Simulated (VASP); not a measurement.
# Shielding tensors and field gradients of BaF2 (Frankdicksonite)

Wanted: the shieldings and field gradients at the nuclei of BaF2 (Frankdicksonite). The cell is of the fluorite type, one of the forms listed for this formula. The start is a cell from a database of measured crystal structures.

Calculated with VASP 6.6.1; PBE; plane waves and PAW (Ba_sv, F), in the first sound run; inputs show where later runs differ.

Most raw output is cut from this account.

## Step 1: Set-up

Symmetry: Fm-3m, No. 225, cubic system. Conventional cell: a = 6.200 Å, b = 6.200 Å, c = 6.200 Å, α = 90.00°, β = 90.00°, γ = 90.00°. Nearest to Ba lie 8 F at 2.68 Å. Nearest to F lie 4 Ba at 2.68 Å. Farther neighbours and most contacts between anions are not listed.

## Step 2: Ground state

Linear response needs an insulator, so the gap is checked first.

Contents of INCAR:

```
SYSTEM = BaF2
PREC = Accurate
ENCUT = 520
EDIFF = 1E-07
NELM = 100
ISMEAR = 0
SIGMA = 0.01
LREAL = .FALSE.
ALGO = Normal
GGA = PE
NBANDS = 18
LORBIT = 11
LWAVE = .FALSE.
LCHARG = .FALSE.
KPAR = 2
```

Contents of POSCAR:

```
BaF2
1.0
    0.0000000000      3.1000500000      3.1000500000
    3.1000500000      0.0000000000      3.1000500000
    3.1000500000      3.1000500000      0.0000000000
Ba F
1 2
Direct
    0.0000000000      0.0000000000      0.0000000000
    0.7500000000      0.7500000000      0.7500000000
    0.2500000000      0.2500000000      0.2500000000
```

Contents of KPOINTS:

```
Automatic mesh
0
Gamma
5 5 5
0 0 0
```

The projector-augmented-wave data sets are Ba_sv and F (PBE family, release 64).

Launch:

```bash
mpirun -np 2 vasp_std
```

The job ended after 8 s (2 MPI ranks of Intel Xeon Platinum 8259CL at 2.50GHz (Skylake/Cascade Lake), shared host; peak memory 0.38 GiB).

The gap is read on the k-mesh alone, so it is an upper bound where the band edges lie off the mesh. Harder data sets than Ba_sv exist (the GW ones), and pressures, volumes and forces can shift noticeably with them.

A gap read on the k-mesh alone can miss the band edges.

This step gave:

- free energy (TOTEN): -17.11 eV
- Fermi energy: -1.994 eV
- pressure: 2.354 GPa
- gap on the k-mesh: 6.761 eV
- least direct gap on the k-mesh: 6.839 eV

The cell has a gap of 6.76 eV on this mesh and a pressure of +2.4 GPa, which holds the misfit of the given cell and coordinates with this functional, and any error of cutoff, mesh and data sets. Spin-orbit coupling is left out, which can shift or reorder these edges.

## Step 3: Shielding tensors

This step: chemical shifts by linear response (GIPAW), PBE; plane waves and PAW (Ba_sv, F) (VASP 6.6.1).

LCHIMAG computes the induced currents by linear response. It needs tightly converged orbitals and a cutoff well above the default; LEFG adds the field gradients at no cost.

Contents of INCAR:

```
SYSTEM = BaF2
PREC = Accurate
ENCUT = 560
EDIFF = 1E-09
NELM = 100
ISMEAR = 0
SIGMA = 0.01
LREAL = .FALSE.
ALGO = Normal
GGA = PE
NBANDS = 18
LWAVE = .FALSE.
LCHARG = .FALSE.
KPAR = 2
LCHIMAG = .TRUE.
LEFG = .TRUE.
DQ = 0.001
ICHIBARE = 1
LNMR_SYM_RED = .TRUE.
```

POSCAR is that of step 2.

Contents of KPOINTS:

```
Automatic mesh
0
Gamma
6 6 6
0 0 0
```

Launch:

```bash
mpirun -np 2 vasp_std
```

Run time: 3.3 min. Hardware: 2 MPI ranks; peak memory 0.57 GiB.

Spin-orbit coupling is left out, which changes shieldings on and beside heavy atoms by much.

This step gave:

* Fermi energy: -1.961 eV
* pressure: 2.370 GPa
* gap on the k-mesh: 6.775 eV
* least direct gap on the k-mesh: 6.840 eV

Valence and core; the G = 0 term is that of a spherical sample. NMR shielding, by row:

```
atom  isotropic shielding (ppm)  span (ppm)  skew  isotropic shielding without the G = 0 term (ppm)
 Ba1                       5236           0     -                                              5224
  F2                      154.7           0     -                                             142.6
  F3                      154.7           0     -                                             142.6
```

Electric field gradients, by row:

```
atom  Vxx (V/Å²)  Vyy (V/Å²)  Vzz (V/Å²)  asymmetry
 Ba1           0           0           0          -
  F2       0.004       0.004      -0.007          -
  F3       0.004       0.004      -0.007          -
```

## Step 4: Another functional, PAW release LDA 64

This step: chemical shifts by linear response (GIPAW), LDA; plane waves and PAW (Ba_sv, F) (VASP 6.6.1).

The functional is changed, to see how much the shieldings depend on it.

Changes to INCAR since step 3:

```diff
@@ -9,3 +9,3 @@
 ALGO = Normal
-GGA = PE
+GGA = CA
 NBANDS = 18
```

POSCAR is that of step 3.

KPOINTS is that of step 3.

The projector-augmented-wave data sets are Ba_sv and F (LDA family, release 64).

Launch:

```bash
mpirun -np 2 vasp_std
```

Run time: 3.3 min. Hardware: 2 MPI ranks; peak memory 0.51 GiB; 6.6 min of CPU time.

Numbers from this step:

```yaml
free_energy_toten: -18.60 eV
fermi_energy: -2.406 eV
pressure: -3.366 GPa
gap_on_the_k_mesh: 6.403 eV
least_direct_gap_on_the_k_mesh: 6.474 eV
```

Valence and core; the G = 0 term is that of a spherical sample. NMR shielding, by row:

```
atom  isotropic shielding (ppm)  span (ppm)  skew  isotropic shielding without the G = 0 term (ppm)
 Ba1                       5142           0     -                                              5129
  F2                      129.1           0     -                                             116.8
  F3                      129.1           0     -                                             116.8
```

Electric field gradients, by row:

```
atom  Vxx (V/Å²)  Vyy (V/Å²)  Vzz (V/Å²)  asymmetry
 Ba1           0           0           0          -
  F2       0.004       0.004      -0.007          -
  F3       0.004       0.004      -0.007          -
```

Against the first run the largest change is -94.9 ppm, on Ba1.

## Step 5: Summary

This step: chemical shifts by linear response (GIPAW), PBE, LDA; plane waves and PAW (VASP 6.6.1).

No new run; the numbers come from the runs before.

Isotropic shieldings. Cost is wall time times ranks on a shared host. Shieldings by setting:

```
               run  ENCUT (eV)  k mesh  Ba1 a (ppm)  F2 c (ppm)  cost (core minutes)
         first run         560   6x6x6         5236       154.7                  6.6
another functional         560   6x6x6         5142       129.1                  6.6
```

## Step 6: Results

- Ba, isotropic shielding: 5236.5 ppm
- F, isotropic shielding: 154.7 ppm

**Reading.** At PBE the isotropic shieldings are Ba 5236.5 ppm; F 154.7 ppm. In the first run all tensors are isotropic to 0.5 ppm, as the cubic site symmetry asks. In the undistorted cell the field gradients vanish by symmetry; what its table shows is numerical noise. Against the first shielding run, the one with another functional moves the shieldings by at most 95 ppm. Shifts were not obtained, since a shift is the shielding of a reference compound, computed alike, less these values. The G = 0 term is the part set by the sample's shape, taken here for a sphere. Spin-orbit effects on the shifts of and near heavy atoms are left out. No finer mesh was run. The cell is of the fluorite type, one of the forms listed for this formula.

[Lines on the potential files, build, host, timing and source positions are cut from VASP's logs without a mark.]

[Logs are printed without paths, hosts, clocks, repeated set-up lines and the standing remarks that a program may print on its own settings, such as how far it seeks lower states.]

[Hosts, paths, dates, database ids (printed as entryN), source tags and the programs' standing remarks are cut or masked in the printed files.]
